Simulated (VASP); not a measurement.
# RbLuSe2 (R-3m) in VASP: single point with r2SCAN

Aim: the single point of RbLuSe2 with r2SCAN.

All numbers are computed with VASP 6.6.1; they aren't measurements. Logs are shortened: lines on timing, memory, paths and dates and some standing lists are left out, and cuts for length are marked.

### 1 The cell of the first run

The structure is trigonal, space group R-3m (No. 166). Conventional cell: a = 4.140 Å, b = 4.140 Å, c = 23.791 Å, α = 90.00°, β = 90.00°, γ = 120.00°. Within 4.7 Å of Rb (site symmetry -3m) lie 6 Se at 3.41 Å and 6 Rb at 4.14 Å and 6 Lu at 4.63 Å. Lu (site symmetry -3m) has 6 Se at 2.84 Å within 3.7 Å. Within 3.7 Å of Se (site symmetry 3m) lie 3 Lu at 2.84 Å and 3 Rb at 3.41 Å.

### 2 Single point, r2SCAN

Contents of POSCAR:

```
RbLuSe2
1.0
    2.0699926986      1.1951108417      7.9303799067
   -2.0699926986      1.1951108417      7.9303799067
    0.0000000000     -2.3902216835      7.9303799067
Rb Lu Se
1 1 2
Direct
    0.0000000000      0.0000000000      0.0000000000
    0.5000000000      0.5000000000      0.5000000000
    0.2308811966      0.2308811966      0.2308811966
    0.7691188034      0.7691188034      0.7691188034
```

Contents of INCAR.step1:

```
PREC = Accurate
ENCUT = 520
ISMEAR = 0
SIGMA = 0.01
LREAL = False
LASPH = True
NELM = 80
NBANDS = 31
GGA = PE
ALGO = Normal
EDIFF = 1E-4
LWAVE = True
LCHARG = False
```

Contents of INCAR.step2:

```
PREC = Accurate
ENCUT = 520
EDIFF = 1E-6
ISMEAR = 0
SIGMA = 0.01
LREAL = False
LASPH = True
NELM = 80
ALGO = Normal
ISIF = 2
LWAVE = False
LCHARG = False
METAGGA = R2SCAN
LMIXTAU = True
NBANDS = 31
ISTART = 1
```

Contents of KPOINTS:

```
Automatic mesh
0
Gamma
  6 6 6
```

Potentials or basis: VASP PAW PBE potentials, release 64 (Rb_sv, Lu, Se).

Started as:

```console
> cat potpaw_PBE.64/Rb_sv/POTCAR potpaw_PBE.64/Lu/POTCAR potpaw_PBE.64/Se/POTCAR > POTCAR
> cp INCAR.step1 INCAR
> mpirun -np 1 vasp_std > vasp.out
> cp INCAR.step2 INCAR
> mpirun -np 1 vasp_std > vasp.out
```

OUTCAR:

```text
PREC = Accurate
   ENCUT = 520
   EDIFF = 1E-6
   ISMEAR = 0
   LREAL = False
   LASPH = True
   NELM = 80
   ISIF = 2
   METAGGA = R2SCAN
   ISTART = 1

 ion  position               nearest neighbor table
   1  0.000  0.000  0.000-   4 3.41   3 3.41   4 3.41   4 3.41   3 3.41   3 3.41   2 4.63   2 4.63
                             2 4.63   2 4.63   2 4.63   2 4.63
   2  0.500  0.500  0.500-   3 2.84   4 2.84   3 2.84   3 2.84   4 2.84   4 2.84   1 4.63   1 4.63
                             1 4.63   1 4.63   1 4.63   1 4.63
   3  0.231  0.231  0.231-   2 2.84   2 2.84   2 2.84   1 3.41   1 3.41   1 3.41
   4  0.769  0.769  0.769-   2 2.84   2 2.84   2 2.84   1 3.41   1 3.41   1 3.41

  LATTYP: Found a trigonal (rhomboedric) cell.
 ALAT       =     8.2827583063
 COS(alpha) =     0.8750841218

  Lattice vectors:

 A1 = (   2.0699926986,   1.1951108417,   7.9303799067)
 A2 = (  -2.0699926986,   1.1951108417,   7.9303799067)
 A3 = (   0.0000000000,  -2.3902216835,   7.9303799067)

Analysis of symmetry for initial positions (statically):
=====================================================================
 Subroutine PRICEL returns:
 Original cell was already a primitive cell.

 Routine SETGRP: Setting up the symmetry group for a
 trigonal (rhombohedral) supercell.

 Subroutine GETGRP returns: Found 12 space group operations
 (whereof 12 operations were pure point group operations)
 out of a pool of 12 trial point group operations.

The static configuration has the point symmetry D_3d.

Analysis of symmetry for dynamics (positions and initial velocities):
=====================================================================
 Subroutine PRICEL returns:
 Original cell was already a primitive cell.

 Routine SETGRP: Setting up the symmetry group for a
 trigonal (rhombohedral) supercell.

 Subroutine GETGRP returns: Found 12 space group operations
 (whereof 12 operations were pure point group operations)
 out of a pool of 12 trial point group operations.

The dynamic configuration has the point symmetry D_3d.

 Subroutine INISYM returns: Found 12 space group operations
 (whereof 12 operations are pure point group operations),
 and found     1 'primitive' translations

----------------------------------------------------------------------------------------

                                     Primitive cell

  volume of cell :     117.7124

  direct lattice vectors                    reciprocal lattice vectors
     2.069992699  1.195110842  7.930379907     0.241546746  0.139457079  0.042032455
    -2.069992699  1.195110842  7.930379907    -0.241546746  0.139457079  0.042032455
     0.000000000 -2.390221684  7.930379907     0.000000000 -0.278914157  0.042032455

  length of vectors
     8.282758306  8.282758306  8.282758306     0.282063529  0.282063529  0.282063529

  position of ions in fractional coordinates (direct lattice)
     0.000000000  0.000000000  0.000000000
     0.500000000  0.500000000  0.500000000
     0.230881197  0.230881197  0.230881197
     0.769118803  0.769118803  0.769118803

  ion indices of the primitive-cell ions
   primitive index   ion index
                 1           1
                 2           2
                 3           3
                 4           4

----------------------------------------------------------------------------------------

 KPOINTS: Automatic mesh

Automatic generation of k-mesh.
 Grid dimensions read from file:
 generate k-points for:    6    6    6

 Generating k-lattice:

  Cartesian coordinates                     Fractional coordinates (reciprocal lattice)
     0.040257791  0.023242846  0.007005409     0.166666667  0.000000000 -0.000000000
    -0.040257791  0.023242846  0.007005409     0.000000000  0.166666667 -0.000000000
     0.000000000 -0.046485693  0.007005409    -0.000000000 -0.000000000  0.166666667

  Length of vectors
     0.047010588  0.047010588  0.047010588

  Shift w.r.t. Gamma in fractional coordinates (k-lattice)
     0.000000000  0.000000000  0.000000000

 Subroutine IBZKPT returns following result:
 ===========================================

 Found     32 irreducible k-points:

 Following reciprocal coordinates:
            Coordinates               Weight
  0.000000  0.000000  0.000000      1.000000
  0.166667  0.000000 -0.000000      6.000000
  0.333333 -0.000000 -0.000000      6.000000
  0.500000  0.000000 -0.000000      3.000000
  0.166667  0.166667 -0.000000      6.000000
  0.333333  0.166667 -0.000000     12.000000
[... 16 lines left out ...]
  0.500000  0.500000  0.166667      6.000000
 -0.333333  0.500000  0.166667     12.000000
 [... further k-points ...]
   k-points           NKPTS =     32   k-points in BZ     NKDIM =     32   number of bands    NBANDS=     31
   number of dos      NEDOS =    301   number of ions     NIONS =      4
   total plane-waves  NPLWV = 262144
   dimension x,y,z NGX =    64 NGY =   64 NGZ =   64
   dimension x,y,z NGXF=   128 NGYF=  128 NGZF=  128
   ions per type =               1   1   2
   NGX,Y,Z   is equivalent  to a cutoff of  12.85, 12.85, 12.85 a.u.
   NGXF,Y,Z  is equivalent  to a cutoff of  25.69, 25.69, 25.69 a.u.
 SYSTEM =  unknown system
   PREC   = accura    normal or accurate (medium, high low for compatibility)
   ISTART =      1    job   : 0-new  1-cont  2-samecut
   ICHARG =      0    charge: 1-file 2-atom 10-const
   ISPIN  =      1    spin polarized calculation?
   LNONCOLLINEAR =      F non collinear calculations
   LSORBIT =      F    spin-orbit coupling
   LASPH  =      T    aspherical Exc in radial PAW
   ENCUT  =  520.0 eV  38.22 Ry    6.18 a.u.  15.40 15.40 15.40*2*pi/ulx,y,z
   NELM   =     80;   NELMIN=  2; NELMDL=  0     # of ELM steps
   EDIFF  = 0.1E-05   stopping-criterion for ELM
   LREAL  =      F    real-space projection
   EDIFFG = 0.1E-04   stopping-criterion for IOM
   NSW    =      0    number of steps for IOM
   IBRION =     -1    ionic relax: 0-MD 1-quasi-New 2-CG
   NFREE  =      0    steps in history (QN), initial steepest desc. (CG)
   ISIF   =      2    stress and relaxation
   ISYM   =      2    0-nonsym 1-usesym 2-fastsym
   POTIM  = 0.5000    time-step for ionic-motion
   TEBEG  =    0.0;   TEEND  =   0.0 temperature during run
   PSTRESS=    0.0 pullay stress
   NELECT =      46.0000    total number of electrons
   NUPDOWN=      -1.0000    fix difference up-down
   EMIN   =  10.00;   EMAX   =-10.00  energy-range for DOS
   EFERMI =   0.00;   METHOD = LEGACY
   ISMEAR =     0;   SIGMA  =   0.01  broadening in eV -4-tet -1-fermi 0-gaus
   EFERMI_NEDOS =   21; number of points for ismear=-14 and -15
   IALGO  =     38    algorithm
   IMIX   =      4    mixing-type and parameters
     AMIX     =   0.40;   BMIX     =  1.00
     AMIX_MAG =   1.60;   BMIX_MAG =  1.00
  volume/ion in A,a.u.               =      29.43       198.59
  Fermi-wavevector in a.u.,A,eV,Ry     =   1.196888  2.261790 19.490888  1.432540
  Thomas-Fermi vector in A             =   2.332816
   LORBIT       =      0    0 simple, 1 ext, 2 COOP (PROOUT), +10 PAW based schemes
   METAGGA = R2SCAN    functional components
   LHFCALC =     F    Hartree Fock is set to
   AEXX    =    0.0000 exact exchange contribution
   IVDW    =     0    specifies the selected vdW correction
   LEPSILON=     F    determine dielectric tensor
   LRPA    =     F    only Hartree local field effects (RPA)
 non-spin polarized calculation
 Gauss-broadening in eV      SIGMA  =   0.01
  energy-cutoff  :      520.00
  volume of cell :      117.71
 maximum number of plane-waves:      3197
 NGX is ok and might be reduce to    64
   NGX = 31   NGY = 31   NGZ = 31

 number of electron      45.9999996 magnetization

 Free energy of the ion-electron system (eV)
  ---------------------------------------------------
  ext. energy  EPLUGINS =         0.00000000
  ---------------------------------------------------
  free energy    TOTEN  =       -88.45574466 eV

  energy without entropy =      -88.45574466  energy(sigma->0) =      -88.45574466

 E-fermi :   1.3656     XC(G=0):  -9.5033

 val. band max:        1.2881953936   @ k =   0.0000   0.0000   0.0000
 cond. band min:       3.6400386207   @ k =   0.5000   0.5000  -0.0000
 fundamental gap:      2.3518432271
 Fermi energy:         1.3656190293

 k-point     1 :       0.0000    0.0000    0.0000
  band No.  band energies     occupation
      1     -55.8903      2.00000
      2     -25.9742      2.00000
      3     -25.9277      2.00000
      4     -25.8484      2.00000
      5     -25.8484      2.00000
      6     -11.2157      2.00000
[... 23 lines left out ...]
     30       6.9889      0.00000
     31       7.8130      0.00000

 k-point     2 :       0.1667    0.0000   -0.0000
  band No.  band energies     occupation
      1     -55.8899      2.00000
      2     -25.9647      2.00000
      3     -25.9232      2.00000
      4     -25.8679      2.00000
      5     -25.8526      2.00000
      6     -11.0817      2.00000
[... 23 lines left out ...]
     30       7.4803      0.00000
     31       8.5190      0.00000

 k-point     3 :       0.3333   -0.0000   -0.0000
  band No.  band energies     occupation
      1     -55.8891      2.00000
      2     -25.9456      2.00000
      3     -25.9156      2.00000
      4     -25.9049      2.00000
      5     -25.8610      2.00000
      6     -10.8220      2.00000
[... 23 lines left out ...]
     30       7.6898      0.00000
     31       8.2867      0.00000

 k-point     4 :       0.5000    0.0000   -0.0000
  band No.  band energies     occupation
      1     -55.8887      2.00000
      2     -25.9373      2.00000
      3     -25.9256      2.00000
      4     -25.9081      2.00000
      5     -25.8652      2.00000
      6     -10.7829      2.00000
[... 635 lines left out ...]
     30       7.9433      0.00000
     31       8.2186      0.00000

 k-point    23 :       0.5000    0.5000    0.1667
  band No.  band energies     occupation
      1     -55.8891      2.00000
      2     -25.9459      2.00000
      3     -25.9145      2.00000
      4     -25.9056      2.00000
      5     -25.8610      2.00000
      6     -10.8425      2.00000
[... 23 lines left out ...]
     30       7.7693      0.00000
     31       7.8804      0.00000

 k-point    24 :      -0.3333    0.5000    0.1667
  band No.  band energies     occupation
      1     -55.8887      2.00000
      2     -25.9354      2.00000
      3     -25.9168      2.00000
      4     -25.9087      2.00000
      5     -25.8754      2.00000
      6     -10.6472      2.00000
[... 23 lines left out ...]
     30       8.1019      0.00000
     31       8.2149      0.00000

 [... further k-points ...]
[... 5 lines left out ...]
  --------------------------------------------------------------------------------------
  -------------------------------------------------------------------------------------
  Total        0.1641078      0.1641078      0.1678235      0.0000000     -0.0000000      0.0000000
  in kB        2.2336627      2.2336627      2.2842370      0.0000000     -0.0000000      0.0000000
  external PRESSURE =       2.2505208 kB  Pullay stress =       0.0000000 kB

 VOLUME and BASIS-vectors are now :
 -----------------------------------------------------------------------------
  energy-cutoff  :      520.00
  volume of cell :      117.71
      direct lattice vectors                 reciprocal lattice vectors
     2.069992699  1.195110842  7.930379907     0.241546746  0.139457079  0.042032455
    -2.069992699  1.195110842  7.930379907    -0.241546746  0.139457079  0.042032455
     0.000000000 -2.390221684  7.930379907     0.000000000 -0.278914157  0.042032455

 POSITION                                       TOTAL-FORCE (eV/Angst)
 -----------------------------------------------------------------------------------
      0.00000      0.00000      0.00000        -0.000000      0.000000      0.000000
      0.00000     -0.00000     11.89557         0.000000     -0.000000      0.000000
      0.00000     -0.00000      5.49293        -0.000000     -0.000000      0.032874
      0.00000     -0.00000     18.29821        -0.000000      0.000000     -0.032874
 -----------------------------------------------------------------------------------
    total drift:                                0.000000      0.000000     -0.000000

  FREE ENERGIE OF THE ION-ELECTRON SYSTEM (eV)
  ---------------------------------------------------
  free  energy   TOTEN  =       -88.4557446635 eV

  energy  without entropy=      -88.4557446635  energy(sigma->0) =      -88.45574466
```

Run time: 50 min. Hardware: 1 thread of Oxide Virtual Turin-like, shared host; peak memory 0.68 GiB.

Results:

- Free energy: -88.4557 eV
- Pressure: 0.2 GPa
- Largest force: 0.033 eV/Å
- Band gap on the k mesh: 2.35 eV (least direct gap 3.17 eV)

Forces in eV/Å, atoms in the order of the input:
```
Rb   0.000  0.000  0.000
Lu   0.000  0.000  0.000
Se   0.000  0.000  0.033
Se   0.000  0.000 -0.033
```

Caveat: the PAW data sets were made with another functional, which shifts forces and pressure a little; spin-orbit coupling is left out, which moves the levels of the heavy elements.
